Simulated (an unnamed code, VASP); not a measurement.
**Cross-check of LaS between VASP and the unnamed code**

One calculation is typed for both programs; each brings its own data sets and cutoff. How far apart do they land? The cell comes out of the VASP series on this material, whose earlier steps may have relaxed, scaled or displaced it; both programs get it as it stands.

Main program and level: unnamed code; plane waves, with VASP 6.6.1 beside it; relaxation of cell and atoms at PBEsol with D4.

**1. Set-up**

It takes space group Fm-3m (No. 225, cubic). The conventional cell has a = 5.771 Å, b = 5.771 Å, c = 5.771 Å, α = 90.00°, β = 90.00°, γ = 90.00°. La has 6 S at 2.89 Å nearest. Nearest to S lie 6 La at 2.89 Å. Farther neighbours and most contacts between anions are not listed.

Structure file:

```cif
data_structure
_symmetry_space_group_name_H-M 'P 1'
_symmetry_Int_Tables_number 1
_cell_length_a 4.0810
_cell_length_b 4.0810
_cell_length_c 4.0810
_cell_angle_alpha 60.000
_cell_angle_beta 60.000
_cell_angle_gamma 60.000
_cell_volume 48.06
loop_
_atom_site_label
_atom_site_type_symbol
_atom_site_fract_x
_atom_site_fract_y
_atom_site_fract_z
_atom_site_occupancy
La1 La 0.00000 0.00000 0.00000 1
S2 S 0.50000 0.50000 0.50000 1
```

**2. VASP: relaxation of cell and atoms, PBEsol with D4**

The relaxed volume is the usual yardstick between codes: its relative difference is about their pressure difference at one cell divided by the bulk modulus.

Lines of VASP's logs that name or quote its potential files are left out.

INCAR

```
SYSTEM = LaS
PREC = Accurate
ENCUT = 450
EDIFF = 1E-06
NELM = 100
ISMEAR = 1
SIGMA = 0.15
LREAL = .FALSE.
ALGO = Normal
GGA = PS
IVDW = 13
NBANDS = 14
LORBIT = 11
LWAVE = .FALSE.
LCHARG = .FALSE.
KPAR = 2
IBRION = 2
NSW = 50
ISIF = 3
EDIFFG = -0.01
```

POSCAR

```
LaS
1.0
    0.0000000000      2.8856870601      2.8856870601
    2.8856870601      0.0000000000      2.8856870601
    2.8856870601      2.8856870601      0.0000000000
La S
1 1
Direct
    0.0000000000      0.0000000000      0.0000000000
    0.5000000000      0.5000000000      0.5000000000
```

KPOINTS

```
Automatic mesh
0
Gamma
14 14 14
0 0 0
```

PAW data sets: La and S (PBE family, release 64).

The run is started by

```console
mpirun -np 2 vasp_std
```

Numbers of over 12 decimals in the logs are rounded to 6 here.

Log:

```text
[banner, memory and clock lines left out]
running    2 mpi-ranks, on    1 nodes
 distrk:  each k-point on    1 cores,    2 groups
 distr:  one band on    1 cores,    1 groups

 POSCAR found type information on POSCAR LaS
 POSCAR found :  2 types and       2 ions
|                                                                             |
|               ----> ADVICE to this user running VASP <----                  |
|                                                                             |
|     You enforced a specific xc type in the INCAR file but a different       |
|     [... a line on the potential file left out ...]
|     I HOPE YOU KNOW WHAT YOU ARE DOING!                                     |
|                                                                             |

 LDA part: xc-table for (Slater+PW92), standard interpolation
 POSCAR, INCAR and KPOINTS ok, starting setup
 FFT: planning ... GRIDC
 FFT: planning ... GRID_SOFT
 FFT: planning ... GRID
 WAVECAR not read
 entering main loop
       N       E                     dE             d eps       ncg     rms          rms(c)
DAV:   1     0.140025727364E+03    0.14003E+03   -0.55577E+03  2920   0.141E+03
DAV:   2     0.233779788114E+01   -0.13769E+03   -0.13062E+03  3822   0.231E+02
DAV:   3    -0.136218192414E+02   -0.15960E+02   -0.15372E+02  4682   0.108E+02
DAV:   4    -0.143149958290E+02   -0.69318E+00   -0.65723E+00  5046   0.202E+01
DAV:   5    -0.143577945579E+02   -0.42799E-01   -0.42718E-01  4542   0.405E+00    0.500E+00
DAV:   6    -0.142117065893E+02    0.14609E+00   -0.38904E-01  4388   0.311E+00    0.334E+00
DAV:   7    -0.141930332312E+02    0.18673E-01   -0.10203E-01  5068   0.227E+00    0.137E+00
DAV:   8    -0.141933661076E+02   -0.33288E-03   -0.26181E-02  4876   0.143E+00    0.247E-01
DAV:   9    -0.141932609832E+02    0.10512E-03   -0.50429E-03  5386   0.625E-01    0.120E-01
DAV:  10    -0.141936467216E+02   -0.38574E-03   -0.15495E-03  4204   0.354E-01    0.412E-02
DAV:  11    -0.141936976802E+02   -0.50959E-04   -0.76867E-04  5760   0.255E-01    0.431E-02
DAV:  12    -0.141937353994E+02   -0.37719E-04   -0.13021E-04  4254   0.980E-02    0.213E-02
DAV:  13    -0.141937490089E+02   -0.13610E-04   -0.58405E-05  5220   0.520E-02    0.180E-02
DAV:  14    -0.141937516568E+02   -0.26480E-05   -0.23055E-05  4244   0.414E-02    0.708E-03
DAV:  15    -0.141937517830E+02   -0.12612E-06   -0.16486E-06  3788   0.130E-02
   1 F= -.14649679E+02 E0= -.14649651E+02  d E =-.146497E+02
 curvature:   0.00 expect dE= 0.000E+00 dE for cont linesearch  0.000E+00
 trial: gam= 0.00000 g(F)=  0.203E-61 g(S)=  0.665E-05 ort = 0.000E+00 (trialstep = 0.100E+01)
 search vector abs. value=  0.665E-05
 reached required accuracy - stopping structural energy minimisation
```

OUTCAR, selected parts (step 2):

```text
ion  position               nearest neighbor table
   1  0.000  0.000  0.000-   2 2.89   2 2.89   2 2.89   2 2.89   2 2.89   2 2.89
   2  0.500  0.500  0.500-   1 2.89   1 2.89   1 2.89   1 2.89   1 2.89   1 2.89

  LATTYP: Found a face centered cubic cell.
 ALAT       =     5.7713741202

 Subroutine GETGRP returns: Found 48 space group operations
 (whereof 48 operations were pure point group operations)

The static configuration has the point symmetry O_h .

 Found    104 irreducible k-points:

   k-points           NKPTS =    104   k-points in BZ     NKDIM =    104   number of bands    NBANDS=     14

   dimension x,y,z NGX =    28 NGY =   28 NGZ =   28
   dimension x,y,z NGXF=    56 NGYF=   56 NGZF=   56

   ENCUT  =  450.0 eV  33.07 Ry    5.75 a.u.   7.06  7.06  7.06*2*pi/ulx,y,z

   NELECT =      17.0000    total number of electrons

 k-points in reciprocal lattice and weights: Automatic mesh
   0.00000000  0.00000000  0.00000000       0.000
   0.07142857  0.00000000  0.00000000       0.003
   0.14285714  0.00000000  0.00000000       0.003
   0.21428571  0.00000000  0.00000000       0.003
   0.28571429  0.00000000  0.00000000       0.003
   0.35714286  0.00000000  0.00000000       0.003
   0.42857143  0.00000000  0.00000000       0.003
   0.50000000  0.00000000  0.00000000       0.001
   0.07142857  0.07142857  0.00000000       0.002
[...]
-0.28571429  0.42857143  0.21428571       0.009
  -0.28571429  0.50000000  0.21428571       0.004

 average (electrostatic) potential at core
       1 -94.8316       2 -83.2178

 E-fermi :   9.1876

 k-point     1 :       0.0000    0.0000    0.0000
  band No.  band energies     occupation
    ...
      4      -7.1769      2.00000
      5      -4.7272      2.00000
      6       5.9691      2.00000
      7       5.9691      2.00000
      8       5.9691      2.00000
      9       9.3534     -0.06579
     10       9.3534     -0.06579
     11       9.3534     -0.06579
     12      10.3873     -0.00000
     13      10.3873     -0.00000
    ...

 k-point     2 :       0.0714    0.0000    0.0000
  band No.  band energies     occupation
    ...
      4      -7.1803      2.00000
      5      -4.6019      2.00000
      6       5.7757      2.00000
      7       5.8472      2.00000
      8       5.8472      2.00000
      9       9.3255     -0.02926
     10       9.4340     -0.04223
     11       9.4340     -0.04223
     12      10.5361     -0.00000
     13      10.5361     -0.00000
    ...

 k-point     3 :       0.1429    0.0000    0.0000
  band No.  band energies     occupation
    ...
      4      -7.1896      2.00000
      5      -4.2937      2.00000
      6       5.3012      2.00000
      7       5.5474      2.00000
      8       5.5474      2.00000
      9       9.3032      0.03553
     10       9.6602     -0.00008
     11       9.6602     -0.00008
     12      10.8564     -0.00000
     13      10.8564     -0.00000
    ...

  DFT-D4 for vdW energy calculation

  Edisp (eV):   -0.45593

  Total      -0.00958    -0.00958    -0.00958     0.00000     0.00000     0.00000
  in kB      -0.31948    -0.31948    -0.31948     0.00000     0.00000     0.00000
  external pressure =       -0.32 kB  Pullay stress =        0.00 kB

  energy-cutoff  :      450.00
  volume of cell :       48.06
      direct lattice vectors                 reciprocal lattice vectors
     0.000000000  2.885687060  2.885687060    -0.173268961  0.173268961  0.173268961
     2.885687060  0.000000000  2.885687060     0.173268961 -0.173268961  0.173268961
     2.885687060  2.885687060  0.000000000     0.173268961  0.173268961 -0.173268961

 POSITION                                       TOTAL-FORCE (eV/Angst)
 -----------------------------------------------------------------------------------
      0.00000      0.00000      0.00000         0.000000     -0.000000      0.000000
      2.88569      2.88569      2.88569        -0.000000      0.000000     -0.000000
 -----------------------------------------------------------------------------------
    total drift:                                0.000000      0.000000      0.000000

  FREE ENERGIE OF THE ION-ELECTRON SYSTEM (eV)
  ---------------------------------------------------
  free  energy   TOTEN  =       -14.6496794835 eV

  energy  without entropy=      -14.6495941695  energy(sigma->0) =      -14.64965105

 reached required accuracy - stopping structural energy minimisation

 total charge
# of ion       s       p       d       f       tot
--------------------------------------------------
    1        2.023   5.635   0.776   0.183   8.617
    2        1.319   2.428   0.000   0.000   3.747
--------------------------------------------------
tot          3.343   8.063   0.776   0.183  12.364

[... 3 further parts left out ...]
```

**3. The unnamed code: relaxation of cell and atoms, PBEsol with D4**

The unnamed code runs on its default PAW (the set named soft_2) files.

The same cell, functional, mesh and smearing now go to the unnamed code, which takes its cutoff from its data sets.

input.yaml

```yaml
crystal:
  lattice:
    - [0.0, 2.8856870601, 2.8856870601]
    - [2.8856870601, 0.0, 2.8856870601]
    - [2.8856870601, 2.8856870601, 0.0]
  atoms:
    - { symbol: La, position: [0.0, 0.0, 0.0] }
    - { symbol: S, position: [0.5, 0.5, 0.5] }
hamiltonian:
  xc: pbesol
  pseudopotentials: { kind: paw }
  dispersion: d4
kpoints:
  mp_grid: { grid: [14, 14, 14] }
scf:
  occupations: { method: methfessel_paxton, width: 0.15 }
relax:
  f_tol: 0.01
  max_steps: 60
  cell: { stress_tol: 0.05 }
output:
  forces: true
  stress: true
```

The run is started by

```console
dft run input.yaml --threads 4 --pin off --max-ram 9216MiB --backend cpu --events-out ev --progress --plain --runs-dir out
```

Log:

```text
Engine: dft, x86_64-unknown-linux-gnu
Pseudopotentials: kind: paw
Pseudopotential: La, paw, valence charge 11, recommended cutoff 420 eV (normal), La.paw
Pseudopotential: S, paw, valence charge 6, recommended cutoff 420 eV (normal), S.paw
Functional definition: PBEsol
  exchange = pbesol_x
  correlation = pbesol_c
Crystal: 2 atoms, lattice volume = 48.059 Å³
Basis set: ecut = 420 eV, 941 PW (Γ), exchange–correlation on 60×60×60 points (8 copies of the dense FFT grid, shifted against one another)
Bands: 13, of which v1, the nominal top of the filled ones, is band 9 counted from 1 (8 counted from 0)
Symmetry: 48 space group operations
Space group: Fm-3m (ITA 225), of the structure as read, at distance tolerance 3.6e-5 Å
k-points: 104 of 2744
Non-local potential: La, projectors of the file, l = 0: 3, l = 1: 2, l = 2: 2, l = 3: 3
Non-local potential: S, projectors of the file, l = 0: 2, l = 1: 2, l = 2: 2
PAW form: soft (Blöchl's): semilocal exchange-correlation on the pseudo side does not see the compensation charge
PAW frozen core: La, regenerated for the run's functional, and the local potential with it (the file was generated under x = pbe(κ = 0.804, μ = 0.219515), c = pbe(β = 0.066725))
PAW frozen core: S, regenerated for the run's functional, and the local potential with it (the file was generated under x = pbe(κ = 0.804, μ = 0.219515), c = pbe(β = 0.066725))
PAW one-centre angular grid: La, 590 points (default); XC on 64 Gauss nodes
PAW one-centre angular grid: S, 110 points (default); XC on 64 Gauss nodes
Initial density: superposition of atomic densities (neutral atoms: chi_scale 0, normalization atom), corrected by the library's trained network
Initial wavefunctions: pseudopotential atomic-orbital guess
Functional: x = pbesol(κ = 0.804, μ = 0.123457), c = pbesol(β = 0.046)
SCF iter   1: F=—  HF=-7051.107753 eV  |F-HF|=—  |Δ(HF+E_count)|=         —  Δρ=4.05e-3  dr2=1.30e-2  ethr=1.77e-3  ⟨swp⟩=4.4  Hψ=6801  notcnv=0
preconditioner: auto → Kerker (q_TF=auto, 2.294 Å⁻¹)  [metal: Δε(μ)=0.028 eV  Ē_g=11.730 eV  σ=0.150 eV  W_gap=0.15  n_scr=14 (ndim 8)  ℏωp=20.7 eV  f_vac=0.000  D(μ)=1.18/eV (n_scr^D=8)]
SCF iter   2: F=—  HF=-7051.103980 eV  |F-HF|=—  |Δ(HF+E_count)|=   3.77e-3  S|Δr|=    0.00e0  Δρ=1.94e-3  dr2=2.82e-3  ethr=7.62e-5  ⟨swp⟩=2.0  Hψ=3010  notcnv=0
SCF iter   3: F=—  HF=-7051.103319 eV  |F-HF|=—  |Δ(HF+E_count)|=   6.62e-4  S|Δr|=    0.00e0  Δρ=4.37e-4  dr2=1.02e-4  ethr=1.66e-5  ⟨swp⟩=2.0  Hψ=1756  notcnv=0
SCF iter   4: F=—  HF=-7051.103312 eV  |F-HF|=—  |Δ(HF+E_count)|=   6.74e-6  S|Δr|=    0.00e0  Δρ=1.19e-4  dr2=8.46e-6  ethr=5.97e-7  ⟨swp⟩=2.3  Hψ=2175  notcnv=0
SCF iter   5: F=—  HF=-7051.103314 eV  |F-HF|=—  |Δ(HF+E_count)|=   2.13e-6  S|Δr|=    0.00e0  Δρ=2.87e-5  dr2=4.67e-7  ethr=4.98e-8  ⟨swp⟩=2.0  Hψ=1815  notcnv=0
SCF iter   6: F=-7051.103314 eV  HF=-7051.103314 eV  |F-HF|=6.19e-9  |Δ(HF+E_count)|=   8.23e-8  S|Δr|=    0.00e0  Δρ=7.54e-6  dr2=1.43e-8  ethr=5.88e-10  ⟨swp⟩=4.2  Hψ=4489  notcnv=0
SCF 1 converged in 6 iterations: F = -7051.103314 eV  dr2 = 1.43e-8
  greatest PAW one-centre occupation: 0.971 electrons in one spin orbital (limit 2), on the La atom at site 0 (counted from 0), in its partial waves of l = 0
relax step   1: F+E_penalty+E_count = -7051.10331400 eV  Δ(F+E_penalty+E_count) = +0.000e0 eV  max|allowed force component| = 2.531e-30 eV/Å  Δτ_max = 0.0000 Å  P = +0.084 GPa  Ω = 48.059 Å³  (6 SCF iters, dr2 threshold 1.00e-7 eV, accepted)
[...]
relax step   2: F+E_penalty+E_count = -7051.10329686 eV  Δ(F+E_penalty+E_count) = +1.714e-5 eV  max|allowed force component| = 1.175e-30 eV/Å  Δτ_max = 0.0000 Å  P = -0.126 GPa  Ω = 48.167 Å³  energy of the carried Pulay correction = -3.026e-6 eV  (4 SCF iters, dr2 threshold 1.77e-8 eV, rejected (line search))
[...]
relax step   3: F+E_penalty+E_count = -7051.10332412 eV  Δ(F+E_penalty+E_count) = -1.012e-5 eV  max|allowed force component| = 1.767e-30 eV/Å  Δτ_max = 0.0000 Å  P = -0.000 GPa  Ω = 48.103 Å³  energy of the carried Pulay correction = -1.213e-6 eV  (5 SCF iters, accepted)
[...]
relax step   4: F+E_penalty+E_count = -7051.10332475 eV  Δ(F+E_penalty+E_count) = -6.303e-7 eV  max|allowed force component| = 4.733e-30 eV/Å  Δτ_max = 0.0000 Å  P = -0.000 GPa  Ω = 48.103 Å³  stress off target by 1.24e-4 GPa  SCF on the basis re-selected at this cell (its energy is not comparable with the rows above)  (3 SCF iters)
basis re-selected at this cell: Δ(F+E_penalty+E_count) = -6.303e-7 eV, ΔP = +0.000 GPa vs the last step (what re-selecting the basis moved, of the pressure what is left beyond the Pulay correction that the steps carried, after the strain that the cell walked since its last selection, with what the two solves' SCF thresholds leave and, on support functions, any second-order correction that the steps lacked; it is no m [...]
SCF converged after 3 iterations
Stability not checked: this state was not tested for a lower state beside it, because cold or Methfessel-Paxton smearing, or corrected tetrahedra, fill the levels in a way that the test cannot read (fill_not_monotonic; see scf.lower_state_search)
Free energy (F): -7051.103325 eV
Harris-Foulkes:  -7051.103325 eV  (|F-HF|=5.46e-12)
Internal energy: -7051.103185 eV  (E = F + TS)
E sigma→0 (E₀):  -7051.103290 eV
Entropy (-TS):   -0.000140 eV (-0.070 meV/atom)
Fermi energy:    12.108627 eV
--- Per-component energies (eV) ---
  E_band       = -12.805982
  E_kinetic    = 302.473448
  E_local      = -371.409100  (includes V_loc(G=0)·N_el)
  E_nonlocal   = 126.465420
  E_hartree    = 118.967121
  E_xc         = -236.476663
  E_vxc        = -237.308710  (∫ρ·V_xc dr)
  E_paw        = -5913.791093  (= ΣΔE_a)
  E_vpaw       = -70.961298  (= ΣTr[D̂ρ^β])
  E_aug_tail   = 0.000002  (compensation charges beyond the density's cutoff)
  E_ewald      = -1077.107874
  E_disp       = -0.455905  (pairwise vdW)
  E_core_change = 0.231459  (= ΣΔE_core)
  E_smearing   = -0.000140  (= −TS)
  E_closure    = -0.000000  (closes the sum)
  Σ components = -7051.103325   (vs F -7051.103325, Δ=0.00e0)
--- Forces (eV/Å), atoms counted from 1 ---
  atom   1  La     0.00000000    -0.00000000    -0.00000000
  atom   2  S     -0.00000000     0.00000000     0.00000000
  max |Σ_I F_I| component: 6.31e-30 eV/Å
--- Stress (GPa, compression-positive) ---
       -0.000124      -0.000000       0.000000
       -0.000000      -0.000124      -0.000000
       -0.000000      -0.000000      -0.000124
  P = ⅓ Tr σ = -0.0001 GPa (-0.001 kbar)
--- Relaxed structure (3 steps of the walk, 2 accepted, 1 SCFs on fresh bases) ---
  F+E_penalty+E_count = -7051.10332475 eV   max|allowed force component| = 4.733e-30 eV/Å   (the final SCF, on the basis selected at the relaxed cell)
  cell:  # Å, volume = 48.1026 Å³
    - [0.0, 2.886553, 2.886553]
    - [2.886553, 0, 2.886553]
    - [2.886553, 2.886553, 0.0]
  atoms:
    - { symbol: La, position: [0, 0, 0] }
    - { symbol: S, position: [0.5, 0.5, 0.5] }
```

It took 3.4 s on 4 threads of AMD EPYC 9R14 (Zen 4), shared host; peak memory 0.49 GiB; 9 s of CPU time.

**4. Comparison**

Known differences besides the PAW data sets themselves: both relaxations stop at a tolerance, which leaves soft axes loose, and VASP keeps its plane-wave basis; the cutoff is 420 eV in the unnamed code and 450 eV in VASP; the unnamed code makes its cores anew for this functional, VASP keeps those of its PBE data sets; VASP leaves aspherical gradient terms in its spheres out (LASPH is not set), the unnamed code keeps them; the unnamed code adds a Pulay correction to the stress that steers its cell, VASP none. Total energies have different zeros and are not compared.

Compared:

```
                                         quantity  unnamed  VASP  difference
                                      volume (Å³)   48.10  48.06     +0.09 %
edge a after relaxation, in the typed setting (Å)   4.082  4.081     +0.03 %
```

The walks stopped with 0.00 GPa left in the unnamed code and -0.03 GPa in VASP; each walk ends within a tolerance, so the volume difference is uncertain by about these residues over the bulk modulus, most in soft cells.

**5. Results**

```json
{"difference in volume (relaxation of cell and atoms, PBEsol with D4)": "0.090 %"}
```

**Reading.** The difference in volume is 0.090 % (relaxation of cell and atoms, PBEsol with D4), within the 1.2 % picked in this series as the mark of a large difference, as far as the stopping tolerances let one tell. How closely two codes agree says nothing of how well the functional describes the real material.

[Lines on the potential files, build, host, timing and source positions are cut from VASP's logs without a mark.]

[Logs are printed without paths, hosts, clocks, repeated set-up lines and the standing remarks that a program may print on its own settings, such as how far it seeks lower states.]

[Hosts, paths, dates, database ids (printed as entryN), source tags and the programs' standing remarks are cut or masked in the printed files.]
